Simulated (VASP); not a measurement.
**The (0 0 1) face of HfSiSe: relaxation and electronic structure**

Wanted: how the (0 0 1) face of HfSiSe relaxes, and what it costs to take an electron out. The start is a cell from a database of measured crystal structures.

Method: PBE; plane waves and PAW (Hf, Se, Si), in VASP 6.6.1.

Report form: the programs' logs are mostly left out.

## 1. Starting point

The cell holds 10 atoms: 4 Hf, 4 Se and 2 Si. Cell: a = 3.630 Å, b = 3.630 Å, c = 27.330 Å, α = 90.0°, β = 90.0°, γ = 90.0°. It derives from HfSiSe. The (0 0 1) slab of HfSiSe, cut from the database cell. Vacuum lies along c.

Structure file:

```xyz
10
Lattice="3.6300 0.0000 0.0000 0.0000 3.6300 0.0000 0.0000 0.0000 27.3302" Properties=species:S:1:pos:R:3
Hf    0.0000    1.8150    7.5000
Hf    1.8150    0.0000   11.5102
Hf    0.0000    1.8150   15.8200
Hf    1.8150    0.0000   19.8302
Se    1.8150    0.0000    8.5483
Se    0.0000    1.8150   10.4619
Se    1.8150    0.0000   16.8683
Se    0.0000    1.8150   18.7819
Si    0.0000    0.0000   13.6651
Si    1.8150    1.8150   13.6651
```

## 2. Surface relaxation

The free atoms relax, while those held by selective dynamics keep their cut positions.

INCAR

```
SYSTEM = Hf2SiSe2
PREC = Normal
ENCUT = 300
EDIFF = 1E-05
NELM = 120
ISMEAR = 0
SIGMA = 0.05
LREAL = .FALSE.
ALGO = Fast
GGA = PE
NBANDS = 34
LORBIT = 11
LWAVE = .FALSE.
LCHARG = .FALSE.
KPAR = 2
IBRION = 2
NSW = 40
ISIF = 2
EDIFFG = -0.03
POTIM = 0.4
MAXMIX = 40
IDIPOL = 3
LDIPOL = .TRUE.
DIPOL = 0.5 0.5 0.5
```

POSCAR

```
Hf2SiSe2
1.0
    3.6300000000      0.0000000000      0.0000000000
    0.0000000000      3.6300000000      0.0000000000
    0.0000000000      0.0000000000     27.3302400000
Hf Se Si
4 4 2
Selective dynamics
Direct
    0.0000000000      0.5000000000      0.2744213000  F F F
    0.5000000000      0.0000000000      0.4211540000  F F F
    0.0000000000      0.5000000000      0.5788460000  T T T
    0.5000000000      0.0000000000      0.7255787000  T T T
    0.5000000000      0.0000000000      0.3127788100  F F F
    0.0000000000      0.5000000000      0.3827964900  F F F
    0.5000000000      0.0000000000      0.6172035100  T T T
    0.0000000000      0.5000000000      0.6872211900  T T T
    0.0000000000      0.0000000000      0.5000000000  T T T
    0.5000000000      0.5000000000      0.5000000000  T T T
```

KPOINTS

```
Automatic mesh
0
Gamma
4 4 1
0 0 0
```

The projector-augmented-wave data sets are Hf, Se and Si (PBE family, release 64).

Run with:

```sh
> mpirun -np 2 vasp_std
```

Elapsed: 3.8 min, on 2 MPI ranks of Intel Xeon 6975P-C (Granite Rapids), shared host; peak memory 0.38 GiB.

Step by step (22 of 40):

```
step  energy less that of the first step (eV)  largest force (eV/Å)
   1                                   0.0000                0.8766
   3                                  -0.1174                0.4162
   5                                  -0.1480                0.8643
   7                                  -0.0518                4.9434
   8                                  -0.2301                2.4211
  10                                  -0.3302                2.5845
  12                                  -0.5428                3.3233
  14                                  -0.9322                0.8248
  16                                  -0.9376                0.7492
  18                                  -0.9992                0.4681
  20                                  -1.0162                0.4244
  21                                  -1.0342                0.5662
  23                                  -1.0737                0.3751
  25                                  -1.0143                2.3349
  27                                  -1.1496                0.7080
  29                                  -1.1851                0.6621
  31                                  -1.2106                0.4574
  33                                  -1.2220                0.1859
  34                                  -1.2268                0.1247
  36                                  -1.2276                0.1077
  38                                  -1.2302                0.1521
  40                                  -1.2334                0.1127
```

The atoms that moved most (Å):

```
atom     dx     dy      dz  length
 Se8  0.000  0.000   1.474   1.474
 Hf4  0.000  0.000  -0.443   0.443
 Hf3  0.000  0.000  -0.186   0.186
 Se7  0.000  0.000  -0.070   0.070
Si10  0.000  0.000  -0.066   0.066
 Si9  0.000  0.000  -0.066   0.066
```

The relaxed structure:

```cif
data_structure
_symmetry_space_group_name_H-M 'P 1'
_symmetry_Int_Tables_number 1
_cell_length_a 3.6300
_cell_length_b 3.6300
_cell_length_c 27.3302
_cell_angle_alpha 90.000
_cell_angle_beta 90.000
_cell_angle_gamma 90.000
_cell_volume 360.13
loop_
_atom_site_label
_atom_site_type_symbol
_atom_site_fract_x
_atom_site_fract_y
_atom_site_fract_z
_atom_site_occupancy
Hf1 Hf 0.00000 0.50000 0.27442 1
Hf2 Hf 0.50000 0.00000 0.42115 1
Hf3 Hf 0.00000 0.50000 0.57203 1
Hf4 Hf 0.50000 0.00000 0.70935 1
Se5 Se 0.50000 0.00000 0.31278 1
Se6 Se 0.00000 0.50000 0.38280 1
Se7 Se 0.50000 0.00000 0.61464 1
Se8 Se 0.00000 0.50000 0.74115 1
Si9 Si 0.00000 0.00000 0.49759 1
Si10 Si 0.50000 0.50000 0.49759 1
```

The run used up its steps with a largest force of 0.11 eV/Å at its last finished step, so it is continued.

## 3. Going on with the relaxation

The relaxation goes on from where it stopped.

Changes to INCAR since step 2:

```diff
@@ -15,3 +15,3 @@
 KPAR = 2
-IBRION = 2
+IBRION = 1
 NSW = 40
@@ -19,3 +19,3 @@
 EDIFFG = -0.03
-POTIM = 0.4
+POTIM = 0.3
 MAXMIX = 40
```

POSCAR

```
Hf2SiSe2
1.0
    3.6300000000      0.0000000000      0.0000000000
    0.0000000000      3.6300000000      0.0000000000
    0.0000000000      0.0000000000     27.3302400000
Hf Se Si
4 4 2
Selective dynamics
Direct
    0.0000000000      0.5000000000      0.2744213000  F F F
    0.5000000000      0.0000000000      0.4211540000  F F F
    0.0000000000      0.5000000000      0.5720283109  T T T
    0.5000000000      0.0000000000      0.7093515413  T T T
    0.5000000000      0.0000000000      0.3127788100  F F F
    0.0000000000      0.5000000000      0.3827964900  F F F
    0.5000000000      0.0000000000      0.6146407591  T T T
    0.0000000000      0.5000000000      0.7411538578  T T T
    0.0000000000      0.0000000000      0.4975907005  T T T
    0.5000000000      0.5000000000      0.4975907005  T T T
```

KPOINTS is that of step 2.

Run with:

```sh
> mpirun -np 2 vasp_std
```

Elapsed: 44 s, on 2 MPI ranks; peak memory 0.36 GiB; 59 s of CPU time.

The data set Hf keeps the semicore shell frozen, which is cheaper and a little less accurate. The run keeps the 8 symmetry operations of its start, so it cannot find a distortion of lower symmetry.

The steps of the relaxation:

```
step  energy less that of the first step (eV)  largest force (eV/Å)
   1                                   0.0000                0.1117
   2                                  -0.0010                0.0716
   3                                  -0.0017                0.0778
   4                                  -0.0018                0.0712
   5                                  -0.0020                0.0606
   6                                  -0.0028                0.0511
   7                                  -0.0033                0.0368
   8                                  -0.0035                0.0345
   9                                  -0.0046                0.0295
```

The atoms that moved most (Å):

```
atom     dx     dy     dz  length
 Se8  0.000  0.000  0.049   0.049
 Hf4  0.000  0.000  0.030   0.030
 Hf3  0.000  0.000  0.018   0.018
 Se7  0.000  0.000  0.011   0.011
Si10  0.000  0.000  0.009   0.009
 Si9  0.000  0.000  0.009   0.009
```

Final coordinates:

```xyz
10
Lattice="3.6300 0.0000 0.0000 0.0000 3.6300 0.0000 0.0000 0.0000 27.3302" Properties=species:S:1:pos:R:3
Hf    0.0000    1.8150    7.5000
Hf    1.8150    0.0000   11.5102
Hf    0.0000    1.8150   15.6521
Hf    1.8150    0.0000   19.4165
Se    1.8150    0.0000    8.5483
Se    0.0000    1.8150   10.4619
Se    1.8150    0.0000   16.8096
Se    0.0000    1.8150   20.3049
Si    0.0000    0.0000   13.6080
Si    1.8150    1.8150   13.6080
```

This step gave:

```
electronic cycles                               : 61
electrons                                       : 48
free energy (TOTEN)                             : -71.6678 eV
energy at zero smearing                         : -71.6561 eV
Fermi energy                                    : 1.957 eV
labelled metallic, from the levels on this mesh : yes
dipole moment                                   : 0, 0, -0.03451 e·Å
```

The run ended after 9 ionic steps, 0.005 eV below its first step, once the forces on the free atoms met EDIFFG = -0.03.

Only the dipole across the slab is computed (IDIPOL = 3); zeros along the plane are no results.

VASP counts the dipole in electrons times Å, so a positive number points the physical dipole along −c.

## 4. Vacuum level and density of states

A static run writes the electrostatic potential without exchange and correlation (LVHAR), which is flat in the vacuum and gives the level to count from. The dipole correction cancels the field that unlike faces would set up across the vacuum.

INCAR

```
SYSTEM = Hf2SiSe2
PREC = Normal
ENCUT = 300
EDIFF = 1E-06
NELM = 120
ISMEAR = 0
SIGMA = 0.05
LREAL = .FALSE.
ALGO = Fast
GGA = PE
NBANDS = 48
LORBIT = 11
LWAVE = .TRUE.
LCHARG = .TRUE.
IDIPOL = 3
LDIPOL = .TRUE.
DIPOL = 0.5 0.5 0.503
LVHAR = .TRUE.
LVACPOTAV = .TRUE.
LELF = .TRUE.
NEDOS = 1500
```

POSCAR

```
Hf2SiSe2
1.0
    3.6300000000      0.0000000000      0.0000000000
    0.0000000000      3.6300000000      0.0000000000
    0.0000000000      0.0000000000     27.3302400000
Hf Se Si
4 4 2
Direct
    0.0000000000      0.5000000000      0.2744213000
    0.5000000000      0.0000000000      0.4211540000
    0.0000000000      0.5000000000      0.5727044059
    0.5000000000      0.0000000000      0.7104413026
    0.5000000000      0.0000000000      0.3127788100
    0.0000000000      0.5000000000      0.3827964900
    0.5000000000      0.0000000000      0.6150547035
    0.0000000000      0.5000000000      0.7429464183
    0.0000000000      0.0000000000      0.4979090690
    0.5000000000      0.5000000000      0.4979090690
```

KPOINTS is that of step 3.

Run with:

```sh
> mpirun -np 2 vasp_std
```

Wall time 28 s (2 MPI ranks); peak memory 0.3 GiB; 37 s of CPU time.

The DOS at the Fermi level is high for the number of transition-metal atoms. It is one value on this mesh and may be a narrow spike; if it stands, a magnetic instability is possible, which a run without spin can't show.

This step gave:

* electronic cycles: 33
* energy at zero smearing: -71.6559 eV
* Fermi energy: 1.954 eV
* DOS at the Fermi level: 20.38 states/eV/cell
* dipole moment: 0, 0, -0.03372 e·Å
* vacuum levels: 5.721, 6.183 eV
* work functions of the upper and lower face: 3.767, 4.229 eV

The density of states has structure finer than the step of the table below, so its rows give means over 0.5 eV, whole bins alone (the curve runs from -12.0 to 7.99 eV). Peaks (eV: height): total -0.02: 23.1, 2.66: 19.0, 3.05: 22.1, 4.37: 19.6; Hf s -6.43: 1.82, -5.79: 1.71, 3.05: 1.60, 4.82: 1.55; Hf d -0.02: 12.4, 1.01: 11.1, 2.66: 10.2, 3.05: 13.4; Se p -6.43: 5.18, -5.51: 5.11, -4.11: 5.96, -3.36: 5.67; Si s -10.91: 1.94, -10.32: 1.93, -8.55: 3.42, -6.07: 2.08.

Table of density of states by energy, zero at the Fermi level; means over each step; values in states/eV/cell:

```
energy (eV)   total     Hf s     Hf d     Se p     Si s     Si p
      -11.5   0.247  0.00986  0.00316   9.1e-4   0.0905        0
      -11.0   0.999   0.0506   0.0236  0.00523    0.354   0.0167
      -10.5   0.941   0.0480   0.0287  0.00477    0.325   0.0287
      -10.0  0.0552  0.00281  0.00166   2.6e-4   0.0191  0.00170
       -9.5  0.0745  0.00485  0.00351  0.00115   0.0224  0.00445
       -9.0   0.931   0.0605   0.0440   0.0143    0.280   0.0558
       -8.5    2.00   0.0907    0.116   0.0235    0.618    0.125
       -8.0       0        0        0        0        0        0
       -7.5   0.295        0   0.0315   2.6e-4    0.127        0
       -7.0   0.342   0.0291   0.0294   0.0474   0.0822   6.0e-4
       -6.5    6.21    0.674    0.496     1.79    0.172    0.134
       -6.0    6.35    0.576    0.578     1.44    0.480    0.290
       -5.5    4.59    0.356    0.516     1.57  0.00765   0.0462
       -5.0    5.45    0.224    0.857     1.91   0.0530   0.0737
       -4.5    5.67    0.137    0.775     2.02   0.0140    0.132
       -4.0    8.39    0.302     1.26     2.91   0.0693    0.228
       -3.5    8.83   0.0559     1.80     3.27   0.0878    0.178
       -3.0    6.31   0.0905    0.964     1.99   0.0627    0.431
       -2.5    3.57   0.0792    0.883    0.769   9.5e-4    0.422
       -2.0    5.58   0.0878     1.72    0.634  0.00613    0.797
       -1.5    2.84   0.0259     1.10    0.393   0.0232    0.240
       -1.0    2.22   0.0337    0.894   0.0876   0.0741    0.224
       -0.5    2.42   0.0220     1.19   0.0796  0.00408    0.209
        0.0    8.83    0.329     4.66    0.365  0.00633   0.0442
        0.5    4.58    0.129     2.20    0.251   0.0172   0.0324
        1.0    12.0    0.347     7.38    0.315   0.0373    0.176
        1.5    7.02    0.291     4.00    0.271   0.0993   0.0446
        2.0    4.70    0.107     2.45    0.295   0.0307   0.0806
        2.5    10.3    0.253     5.59    0.593   0.0519    0.275
        3.0    11.5    0.551     6.34    0.779    0.305    0.130
        3.5    9.72    0.658     5.62    0.610   0.0563    0.131
        4.0    7.24    0.305     3.08    0.677    0.205    0.154
        4.5    11.6    0.680     4.06     1.03    0.157    0.298
        5.0    4.35    0.537     1.21    0.350   0.0267    0.121
        5.5    5.83    0.386     1.60    0.435   0.0281    0.293
        6.0    2.71    0.103    0.513    0.164   0.0809    0.267
        6.5  0.0799   7.0e-6   0.0170  0.00600        0  0.00100
        7.0    1.00   0.0120    0.143   0.0506  0.00134   0.0749
        7.5       0        0        0        0        0        0
```

The planar average of the electrostatic potential oscillates, so the rows of the table below give means over windows of 3.07 Å about each position, cut where the curve ends. Its maxima inside the range that stand out by 2 % of the span (Å: eV): 9.5: -0.483, 12.5: -1.49, 14.7: -1.81, 18.0: 1.27. Its minima: 8.2: -11.5, 10.8: -11.4, 13.6: -20.8, 16.4: -10.9, 19.9: -12.9.

Zero at the Fermi level. The planar average of the electrostatic potential by height; means over each step:

```
height (Å)  planar average of the electrostatic potential (eV)
      1.53                                                4.22
      4.60                                                3.82
      7.67                                               -6.21
     10.74                                               -6.35
     13.81                                               -7.97
     16.88                                               -5.49
     19.95                                               -6.44
     23.02                                                3.60
     26.09                                                3.77
```

Density of states in the PAW spheres, an atom over height of the layer and energy from the Fermi level.

Ten even steps from '0' (0.00 states/eV) to '9' (2.35 states/eV), each cell a mean:
```
800001030
910103090
200100030
000001000
000102000
100102000
101212000
112413000
011100001
111212314
243201113
234200123
232201311
000001434
010001211
121001222
011101111
011111111
122100000
000000000
000000000
000000000
```
Columns: height of the layer (Å) from 7.5 to 20.3 (not evenly spaced); rows upwards: energy from the Fermi level (eV) from -7.9 to 0.5.

Force by atom:

```
atom  x (eV/Å)  y (eV/Å)  z (eV/Å)   size
 Hf1     0.000     0.000     0.612  0.612
 Hf2     0.000     0.000     0.203  0.203
 Hf3     0.000     0.000     0.002  0.002
 Hf4     0.000     0.000     0.020  0.020
 Se5     0.000     0.000    -0.788  0.788
 Se6     0.000     0.000    -0.090  0.090
 Se7     0.000     0.000     0.028  0.028
 Se8     0.000     0.000     0.016  0.016
 Si9     0.000     0.000    -0.001  0.001
Si10     0.000     0.000    -0.001  0.001
```

Electrostatic potential energy in the ca plane at fractional y = 0.000, with atoms of Hf and Se and Si within 0.2 Å of it. With pseudopotentials it is smooth inside the atoms' cores, unlike the true potential.

Ten even steps from '0' (-49 eV) to '9' (6 eV), each cell a mean:
```
99999999999983000699999999999999999999999999
88899998777887436899998888999877789999999999
32489987556788888999986325888655678999999999
12058875444679999999971111687543467899999999
24148875434579999999960330586533457899999999
00169976545689999999983002787544568999999999
65789987666788778999997667898766688999999999
99999999888985103799999999999888899999999999
99999999999982000689999999999999999999999999
```
Columns run along c (16.0 Å, from fractional 0.30 to 0.89 of the cell; values clipped at the 3rd and 97th percentile), rows up along a (3.6 Å). Atoms in or near the plane, at fractional coordinates: Hf at (0.42, 0.50), Hf at (0.71, 0.50), Se at (0.31, 0.50), Se at (0.62, 0.50), Si at (0.50, 0.00).

Valence density in the ca plane at fractional y = 0.000, with atoms of Hf and Se and Si within 0.2 Å of it. It is the smooth field of the valence electrons, not physical close to the nuclei.

Ten even steps from '0' (-0.05 e/Å³) to '9' (0.81 e/Å³), each cell a mean:
```
00000000000000000111222221111122224541254322
00000000000000000111234543211222223454443222
00000000000000000011258997422222233343322113
00000000000000000011379469732233223222211114
00000000000000000011377139742233222222211114
00000000000000000011369889532233233333221113
00000000000000000111246875321222233444432222
00000000000000000111223332111122224553344222
00000000000000000111222211111122224530155322
```
Columns run along c (16.0 Å, from fractional 0.00 to 0.59 of the cell), rows up along a (3.6 Å). Atoms in or near the plane, at fractional coordinates: Hf at (0.42, 0.50), Se at (0.31, 0.50), Si at (0.50, 0.00).

ELF in the ca plane at fractional y = 0.000, with atoms of Hf and Se and Si within 0.2 Å of it. It is the smooth field of the valence electrons, not physical close to the nuclei.

Ten even steps from '0' (0.00) to '9' (0.90), each cell a mean:
```
00000000000012356765444431001112368972278853
00000000000001244543467875311110137886566533
00000000100001123323589998742100013666433125
00000000200000112223688779973000001233210026
00000000000000111123687569984000000122100026
00000000300000122223689889862000002454321125
00000000000001234433578987521100026786555324
00000000000001356654446653101111258974368743
00000000000012467775432210001122369961179863
```
Columns run along c (16.0 Å, from fractional 0.00 to 0.59 of the cell), rows up along a (3.6 Å). Atoms in or near the plane, at fractional coordinates: Hf at (0.42, 0.50), Se at (0.31, 0.50), Si at (0.50, 0.00).

The density of states holds every band computed, so its fall toward the upper end of the range is no gap.

The map of layer states is cut here 0.5 eV above the Fermi level, so it leaves out the states above that.

The vacuum level lies 3.77 eV above the Fermi level at the upper face; the two faces differ by 0.46 eV, the step that the slab's dipole of -0.034 e·Å makes.

VASP counts the dipole in electrons times Å, so a positive number points the physical dipole along −c.

The program found no field-free point at its default tolerance, but its printed level agrees with the flat part of the planar average.

On this mesh the fine structure of the density of states is sampling noise, and high empty states may be cut by the number of bands.

(Part 1 of 2 ends here.)

[Lines on the potential files, build, host, timing and source positions are cut from VASP's logs without a mark.]

[Logs are printed without paths, hosts, clocks, repeated set-up lines and the standing remarks that a program may print on its own settings, such as how far it seeks lower states.]

[Hosts, paths, dates, database ids (printed as entryN), source tags and the programs' standing remarks are cut or masked in the printed files.]

[In band tables of VASP the shares of atoms and orbitals are scaled to a sum of 1 inside the atoms' spheres.]

[Runs that stopped without an error message from VASP are left out.]
